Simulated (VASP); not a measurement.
What does PBEsol GGA, VASP's PBE PAW potentials (set 64) (VASP) give for CuAu (L1_0)?

```
Property                                                                      Result
----------------------------------  ------------------------------------------------
space group                                                             P4/mmm (123)
cell                                a = b = 2.826 Å, c = 3.552 Å, α = β = γ = 90.00°
volume per atom                                                       14.19 Å^3/atom
band gap (over mesh and band path)          none (metal, semimetal or under 0.01 eV)
Hill bulk modulus                                                            172 GPa
Hill shear modulus                                                          329 kbar
Poisson's ratio                                                                0.410
band gap with spin-orbit coupling                                    none (metallic)
density                                                                  15.25 g/cm³
optical Γ-point spectrum                                          155 (×2), 204 cm⁻¹
C11                                                                          217 GPa
C12                                                                          135 GPa
C13                                                                          162 GPa
C33                                                                          193 GPa
C44                                                                         53.2 GPa
C66                                                                         22.2 GPa
```
Measured: a 2.800 Å (computed value off by +0.9 %), as given by Niraj K. Nepal et al., Physical Review B (2019), arXiv:1905.09348; c 3.670 Å (computed value off by -3.2 %), as given by Mehl et al., (2016), arXiv:1607.02532. The calculation is for a static lattice, while the measured a, c hold thermal and zero-point effects, which are part of the difference. Finite-difference elastic constants of metals are sensitive to mesh and smearing; shear constants can be off by tens of GPa. Unless said otherwise, spin-orbit coupling is left out, though it shifts the bands of the heavy elements here.

The compound is CuAu in the L1_0 structure. It was relaxed first. Symmetry was kept, so distortions that lower it aren't found.
